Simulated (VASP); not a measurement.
# What goes wrong when the modes of SnS (Herzenbergite) are computed with a bad input, part 3 of 3

Aim: see how common mistakes in a phonon run show up, on SnS (Herzenbergite). The starting structure is a measured crystal structure from the Crystallography Open Database.

VASP 6.6.1.

Results so far: reference B2g (3) 278.3 cm⁻¹; a k mesh far too coarse B2g (3) 332.2 cm⁻¹.

The database entry behind the starting cell is an old determination (1935), so it need not match the best structure at ambient conditions.

### Step 4. Modes with a cutoff far too low

Level of this step: LDA; plane waves and PAW (Sn_d, S) (VASP).

A slip made on purpose: a cutoff far too low. Against step 2 the input has ENCUT = 140 (also changed: NELM).

INCAR reads:

```
SYSTEM = SnS
PREC = Accurate
ENCUT = 140
EDIFF = 1E-08
NELM = 60
ISMEAR = 0
SIGMA = 0.03
LREAL = .FALSE.
ALGO = Normal
GGA = CA
NBANDS = 49
LORBIT = 11
LWAVE = .FALSE.
LCHARG = .FALSE.
KPAR = 8
IBRION = 6
NFREE = 2
POTIM = 0.015
NSW = 1
ISIF = 2
```

POSCAR reads:

```
SnS
1.0
   11.0086773205      0.0000000000      0.0000000000
    0.0000000000      3.9570691218      0.0000000000
    0.0000000000      0.0000000000      4.1817333724
Sn S
4 4
Direct
    0.3820249209      0.7500000000      0.6061589705
    0.8820249209      0.7500000000      0.8938410295
    0.6179750791      0.2500000000      0.3938410295
    0.1179750791      0.2500000000      0.1061589705
    0.3531682197      0.2500000000      0.0231424634
    0.8531682197      0.2500000000      0.4768575366
    0.6468317803      0.7500000000      0.9768575366
    0.1468317803      0.7500000000      0.5231424634
```

KPOINTS reads:

```
Automatic mesh
0
Gamma
2 6 6
0 0 0
```

Potentials, in the order of the species: Sn_d and S (LDA family, release 64).

Command:

```bash
$ mpirun -np 8 vasp_std
```

The program printed:

```text
[banner, memory and clock lines left out]
running    8 mpi-ranks, on    1 nodes
[...]
[... a notice as in an earlier step ...]

 LDA part: xc-table for (Slater(with rela. corr.)+CA(PZ))
 , standard interpolation
 POSCAR, INCAR and KPOINTS ok, starting setup
[...]
entering main loop
       N       E                     dE             d eps       ncg     rms          rms(c)
DAV:   1     0.379619887014E+03    0.37962E+03   -0.21070E+04  3825   0.661E+02
DAV:   2     0.667927235511E+01   -0.37294E+03   -0.35934E+03  3647   0.234E+02
DAV:   3    -0.148392283951E+02   -0.21519E+02   -0.21170E+02  3606   0.560E+01
DAV:   4    -0.151862720329E+02   -0.34704E+00   -0.34523E+00  3537   0.655E+00
[...]
DAV:  14    -0.107862326444E+02    0.65719E-06   -0.65529E-06  3418   0.101E-02    0.909E-03
DAV:  15    -0.107862324485E+02    0.19591E-06   -0.11297E-06  3402   0.393E-03    0.562E-03
DAV:  16    -0.107862324472E+02    0.12205E-08   -0.82814E-08  3074   0.852E-04
   1 F= -.10786232E+02 E0= -.10786232E+02  d E =-.129664E-15
[... from here on, the cycles between the ionic steps are left out ...]
   2 F= -.10786437E+02 E0= -.10786437E+02  d E =-.153247E-15
   3 F= -.10784872E+02 E0= -.10784872E+02  d E =-.113563E-14
   4 F= -.10785843E+02 E0= -.10785843E+02  d E =-.288754E-15
   5 F= -.10785843E+02 E0= -.10785843E+02  d E =-.568150E-16
   6 F= -.10785658E+02 E0= -.10785658E+02  d E =-.162623E-15
   7 F= -.10786761E+02 E0= -.10786761E+02  d E =-.315644E-15
   8 F= -.10784895E+02 E0= -.10784895E+02  d E =-.614279E-13
   9 F= -.10786227E+02 E0= -.10786227E+02  d E =-.170526E-17
  10 F= -.10785768E+02 E0= -.10785768E+02  d E =-.537897E-16
  11 F= -.10785768E+02 E0= -.10785768E+02  d E =-.333734E-15
  12 F= -.10784758E+02 E0= -.10784758E+02  d E =-.376218E-15
  13 F= -.10786633E+02 E0= -.10786633E+02  d E =-.609852E-16
 Finite differences progress:
  Degree of freedom:   6/  6
  Displacement:        2/  2
  Total:              12/ 12
```

Run time: 19 s. Hardware: 8 MPI ranks of Intel Xeon 6975P-C (Granite Rapids), shared host; peak memory 1.7 GiB.

OUTCAR, selected parts (step 4):

```text
  Total     -283.9323334   -284.1808868   -283.9055895      0.0000000      0.0000000      0.0014297
  in kB    -2497.2401943  -2499.4262701  -2497.0049767      0.0000000      0.0000000      0.0125745
  external PRESSURE =   -2497.8904804 kB  Pullay stress =       0.0000000 kB

 POSITION                                       TOTAL-FORCE (eV/Angst)
 -----------------------------------------------------------------------------------
      4.20559      2.96780      2.53480         0.062892      0.000000     -0.085953
      9.70993      2.96780      3.73780         0.049222      0.000000      0.035940
      6.80309      0.98927      1.64694        -0.054983      0.000000      0.038538
      1.29875      0.98927      0.44393        -0.054335      0.000000     -0.037658
      3.88791      0.98927      0.08178        -0.053948      0.000000      0.010021
      9.39225      0.98927      1.99409        -0.044354      0.000000      0.061740
      7.12076      2.96780      4.08496         0.047872      0.000000      0.058165
      1.61642      2.96780      2.18764         0.047634      0.000000     -0.080794
 -----------------------------------------------------------------------------------
    total drift:                                0.000101      0.000000     -0.000222

  FREE ENERGIE OF THE ION-ELECTRON SYSTEM (eV)
  ---------------------------------------------------
  free  energy   TOTEN  =       -10.7866330121 eV

  energy  without entropy=      -10.7866330121  energy(sigma->0) =      -10.78663301

[... 1 part as in an earlier step ...]

[... 2 further parts left out ...]
[key lines of the parts left out:]
E-fermi :   6.7847
```

With a cutoff far too low the compared modes are at the top B2g (3) 295.8, B1u (3) 241.2 cm⁻¹, at the bottom B1u (1) -102.2, Ag (1) -104.3 cm⁻¹, with 15 more of the listed ones between; B1u (1), real with the reference, turns imaginary. Imaginary, given as negative numbers: B1u (1), B3u (1), Au (1) and Ag (1), and further levels that aren't compared.

### Step 5. Modes with a loose electronic threshold

A slip made on purpose: a loose electronic threshold. Against step 2 the input has EDIFF = 1E-04 (also changed: NELM).

Edit INCAR of step 4 so:

```diff
@@ -2,4 +2,4 @@
 PREC = Accurate
-ENCUT = 140
-EDIFF = 1E-08
+ENCUT = 450
+EDIFF = 1E-04
 NELM = 60
```

POSCAR is that of step 4.

KPOINTS is that of step 4.

Command:

```bash
$ mpirun -np 8 vasp_std
```

The program printed:

```text
[... set-up lines as in an earlier step ...]
 entering main loop
       N       E                     dE             d eps       ncg     rms          rms(c)
[... 9 cycles as in an earlier step ...]
DAV:  10    -0.404674896126E+02   -0.77838E-05   -0.88438E-04  3550   0.153E-01
   1 F= -.40467490E+02 E0= -.40467490E+02  d E =-.650105E-24
[... from here on, the cycles between the ionic steps are left out ...]
   2 F= -.40466832E+02 E0= -.40466832E+02  d E =-.394019E-21
   3 F= -.40466851E+02 E0= -.40466851E+02  d E =-.602180E-23
   4 F= -.40467217E+02 E0= -.40467217E+02  d E =-.437877E-24
   5 F= -.40467219E+02 E0= -.40467219E+02  d E =-.905516E-24
   6 F= -.40467141E+02 E0= -.40467141E+02  d E =-.722766E-24
   7 F= -.40467121E+02 E0= -.40467121E+02  d E =-.234138E-23
   8 F= -.40466926E+02 E0= -.40466926E+02  d E =-.198364E-21
   9 F= -.40466868E+02 E0= -.40466868E+02  d E =-.130237E-22
  10 F= -.40467152E+02 E0= -.40467152E+02  d E =-.976883E-24
  11 F= -.40467110E+02 E0= -.40467110E+02  d E =-.500895E-24
  12 F= -.40467133E+02 E0= -.40467133E+02  d E =-.150197E-23
  13 F= -.40467030E+02 E0= -.40467030E+02  d E =-.489864E-24
 Finite differences progress:
  Degree of freedom:   6/  6
  Displacement:        2/  2
  Total:              12/ 12
```

It took 70 s on 8 MPI ranks; peak memory 4.2 GiB.

Parts of OUTCAR (step 5):

```text
  Total        0.0078419      0.0676952      0.1039219      0.0000000      0.0000000      0.0126694
  in kB        0.0689715      0.5953924      0.9140136      0.0000000      0.0000000      0.1114302
  external PRESSURE =       0.5261258 kB  Pullay stress =       0.0000000 kB

 POSITION                                       TOTAL-FORCE (eV/Angst)
 -----------------------------------------------------------------------------------
      4.20559      2.96780      2.53480         0.009002      0.000000     -0.040844
      9.70993      2.96780      3.73780        -0.003291      0.000000     -0.001718
      6.80309      0.98927      1.64694        -0.003626      0.000000     -0.001399
      1.29875      0.98927      0.44393        -0.002966      0.000000      0.000129
      3.88791      0.98927      0.08178        -0.005076      0.000000      0.065313
      9.39225      0.98927      1.99409         0.001974      0.000000     -0.000352
      7.12076      2.96780      4.08496         0.001768      0.000000     -0.004528
      1.61642      2.96780      2.18764         0.002216      0.000000     -0.016602
 -----------------------------------------------------------------------------------
    total drift:                               -0.001364     -0.002653      0.000166

  FREE ENERGIE OF THE ION-ELECTRON SYSTEM (eV)
  ---------------------------------------------------
  free  energy   TOTEN  =       -40.4670301528 eV

  energy  without entropy=      -40.4670301528  energy(sigma->0) =      -40.46703015

[... 2 parts as in an earlier step ...]

[... 1 further part left out ...]
[key lines of the parts left out:]
E-fermi :   6.9752
```

With a loose electronic threshold the compared modes are at the top B2g (3) 280.3, B1u (3) 232.3 cm⁻¹, at the bottom Ag (1) 78.8, B3g (1) 76.5 cm⁻¹, with 15 more of the listed ones between; the largest shift among the levels compared is +39.2 cm⁻¹, in Ag (1), from the reference.

### Step 6. Modes with a structure that was not relaxed

A slip made on purpose: a structure that was not relaxed. Against step 2 the input has another starting structure (also changed: NELM).

Edit INCAR of step 5 so:

```diff
@@ -3,3 +3,3 @@
 ENCUT = 450
-EDIFF = 1E-04
+EDIFF = 1E-08
 NELM = 60
```

POSCAR reads:

```
SnS
1.0
   11.1800000000      0.0000000000      0.0000000000
    0.0000000000      3.9800000000      0.0000000000
    0.0000000000      0.0000000000      4.3300000000
Sn S
4 4
Direct
    0.3820000000      0.7500000000      0.6150000000
    0.8820000000      0.7500000000      0.8850000000
    0.6180000000      0.2500000000      0.3850000000
    0.1180000000      0.2500000000      0.1150000000
    0.3500000000      0.2500000000      0.0220000000
    0.8500000000      0.2500000000      0.4780000000
    0.6500000000      0.7500000000      0.9780000000
    0.1500000000      0.7500000000      0.5220000000
```

KPOINTS is that of step 5.

Command:

```bash
$ mpirun -np 8 vasp_std
```

The program printed:

```text
[... set-up lines as in an earlier step ...]
 entering main loop
       N       E                     dE             d eps       ncg     rms          rms(c)
DAV:   1     0.860630325299E+03    0.86063E+03   -0.34205E+04  3346   0.200E+03
DAV:   2     0.112850871304E+03   -0.74778E+03   -0.72474E+03  3136   0.591E+02
DAV:   3    -0.312214586496E+02   -0.14407E+03   -0.13784E+03  3788   0.205E+02
DAV:   4    -0.412920958096E+02   -0.10071E+02   -0.99049E+01  3757   0.560E+01
[...]
DAV:  14    -0.403855464689E+02    0.41890E-07   -0.49716E-07  3868   0.427E-03    0.156E-03
DAV:  15    -0.403855464659E+02    0.29904E-08   -0.11009E-07  3433   0.157E-03    0.460E-04
DAV:  16    -0.403855464655E+02    0.40745E-09   -0.95217E-09  2216   0.612E-04
   1 F= -.40385546E+02 E0= -.40385546E+02  d E =-.281965E-13
[... from here on, the cycles between the ionic steps are left out ...]
   2 F= -.40383030E+02 E0= -.40383030E+02  d E =-.490435E-12
   3 F= -.40386829E+02 E0= -.40386829E+02  d E =-.973053E-12
   4 F= -.40385312E+02 E0= -.40385312E+02  d E =-.834520E-12
   5 F= -.40385312E+02 E0= -.40385312E+02  d E =-.491347E-13
   6 F= -.40387174E+02 E0= -.40387174E+02  d E =-.903425E-12
   7 F= -.40383206E+02 E0= -.40383206E+02  d E =-.875852E-13
   8 F= -.40385548E+02 E0= -.40385548E+02  d E =-.122638E-10
   9 F= -.40384402E+02 E0= -.40384402E+02  d E =-.244247E-11
  10 F= -.40385213E+02 E0= -.40385213E+02  d E =-.898218E-13
  11 F= -.40385213E+02 E0= -.40385213E+02  d E =-.523383E-12
  12 F= -.40383331E+02 E0= -.40383331E+02  d E =-.122573E-12
  13 F= -.40386906E+02 E0= -.40386906E+02  d E =-.525700E-12
 Finite differences progress:
  Degree of freedom:   6/  6
  Displacement:        2/  2
  Total:              12/ 12
```

Run time: 2.6 min. Hardware: 8 MPI ranks; peak memory 4.2 GiB; 21 min of CPU time.

From OUTCAR (step 6):

```text
  Total       -2.4548957     -3.0118010     -3.4889365      0.0000000      0.0000000      0.0099471
  in kB      -20.4141288    -25.0451761    -29.0128822      0.0000000      0.0000000      0.0827166
  external PRESSURE =     -24.8240624 kB  Pullay stress =       0.0000000 kB

 POSITION                                       TOTAL-FORCE (eV/Angst)
 -----------------------------------------------------------------------------------
      4.27076      2.98500      2.66295        -0.116396      0.000000      0.095457
      9.86076      2.98500      3.83205        -0.129527      0.000000     -0.133275
      6.90924      0.99500      1.66705         0.123197      0.000000     -0.132370
      1.31924      0.99500      0.49795         0.122860      0.000000      0.131903
      3.91300      0.99500      0.08026         0.030602      0.000000     -0.061429
      9.50300      0.99500      2.06974         0.039679      0.000000      0.118999
      7.26700      2.98500      4.23474        -0.035210      0.000000      0.115142
      1.67700      2.98500      2.26026        -0.035206      0.000000     -0.134427
 -----------------------------------------------------------------------------------
    total drift:                                0.000004      0.000000     -0.000017

  FREE ENERGIE OF THE ION-ELECTRON SYSTEM (eV)
  ---------------------------------------------------
  free  energy   TOTEN  =       -40.3869057360 eV

  energy  without entropy=      -40.3869057360  energy(sigma->0) =      -40.38690574

[... 1 part as in an earlier step ...]

[... 2 further parts left out ...]
[key lines of the parts left out:]
E-fermi :   6.0869
```

With a structure that was not relaxed the compared modes are at the top B2g (3) 276.3, B1u (3) 215.2 cm⁻¹, at the bottom B3g (1) 47.5, Ag (1) 37.4 cm⁻¹, with 15 more of the listed ones between; the largest shift among the levels compared is -14.2 cm⁻¹, in B1g, from the reference.

### Step 7. Comparison

```csv
run,B2g (3),Ag (4),B1u (3),B2g (2),B3u (1),Au (1),B3g (1),Ag (1),"imaginary modes, each partner counted",core minutes
reference,278.3,223.8,222.6,219.6,65.6,55.7,50.9,39.6,0,21.9
a k mesh far too coarse,332.2,236.9,222.8,205.0,29.9,5.1,63.5,-219.3,3,0.987
a cutoff far too low,295.8,237.4,241.2,232.7,-83.7,-32.8,94.9,-104.3,5,2.59
a loose electronic threshold,280.3,230.9,232.3,225.7,98.7,80.5,76.5,78.8,0,9.33
a structure that was not relaxed,276.3,213.5,215.2,211.4,66.8,54.6,47.5,37.4,0,21.1
```

Modes are in cm⁻¹, degenerate ones as one, matched between runs by symmetry and order. A number in brackets counts the listed modes of one symmetry from the lowest. The symmetry labels come from an automatic analysis and can be wrong where levels nearly coincide. Levels within 1 cm⁻¹ of another in the first run are left out, since their labels are uncertain. Between the highest four and the lowest four, 11 more are left out. Core minutes are wall time times ranks of the run shown, on a shared host.

### Step 8. Results

```
B2g (3), reference                        : 278.3 cm⁻¹
Ag (1), reference                         : 39.6 cm⁻¹
B2g (3), a k mesh far too coarse          : 332.2 cm⁻¹
Ag (1), a k mesh far too coarse           : -219.3 cm⁻¹
B2g (3), a cutoff far too low             : 295.8 cm⁻¹
Ag (1), a cutoff far too low              : -104.3 cm⁻¹
B2g (3), a loose electronic threshold     : 280.3 cm⁻¹
Ag (1), a loose electronic threshold      : 78.8 cm⁻¹
B2g (3), a structure that was not relaxed : 276.3 cm⁻¹
Ag (1), a structure that was not relaxed  : 37.4 cm⁻¹
```

In words: Finished, but with signs in the output that stand out against the reference: a k mesh far too coarse, with B1u (1) turned imaginary, like 1 more of the compared levels (signs: a pressure of 11.4 GPa on the undisplaced cell, forces of up to 2.98 eV/Å on the undisplaced atoms and imaginary modes); a cutoff far too low, with B1u (1) turned imaginary, like 3 more of the compared levels (signs: a pressure of -249.8 GPa on the undisplaced cell, forces of up to 0.08 eV/Å on the undisplaced atoms, a translation at -2 cm⁻¹ instead of zero and imaginary modes); a loose electronic threshold, with modes among those compared off by up to +39 cm⁻¹, in Ag (1) (signs: a pressure of 0.1 GPa on the undisplaced cell and a translation at -15 cm⁻¹ instead of zero); a structure that was not relaxed, with modes among those compared off by up to -14 cm⁻¹, in B1g (signs: a pressure of -2.5 GPa on the undisplaced cell and forces of up to 0.18 eV/Å on the undisplaced atoms). The frequencies are harmonic, and the splitting of polar modes by their long-range field is left out. Further runs on this material are not shown.

[Lines on the potential files, build, host, timing and source positions are cut from VASP's logs without a mark.]

[Logs are printed without paths, hosts, clocks, repeated set-up lines and the standing remarks that a program may print on its own settings, such as how far it seeks lower states.]

[Hosts, paths, dates, database ids (printed as entryN), source tags and the programs' standing remarks are cut or masked in the printed files.]
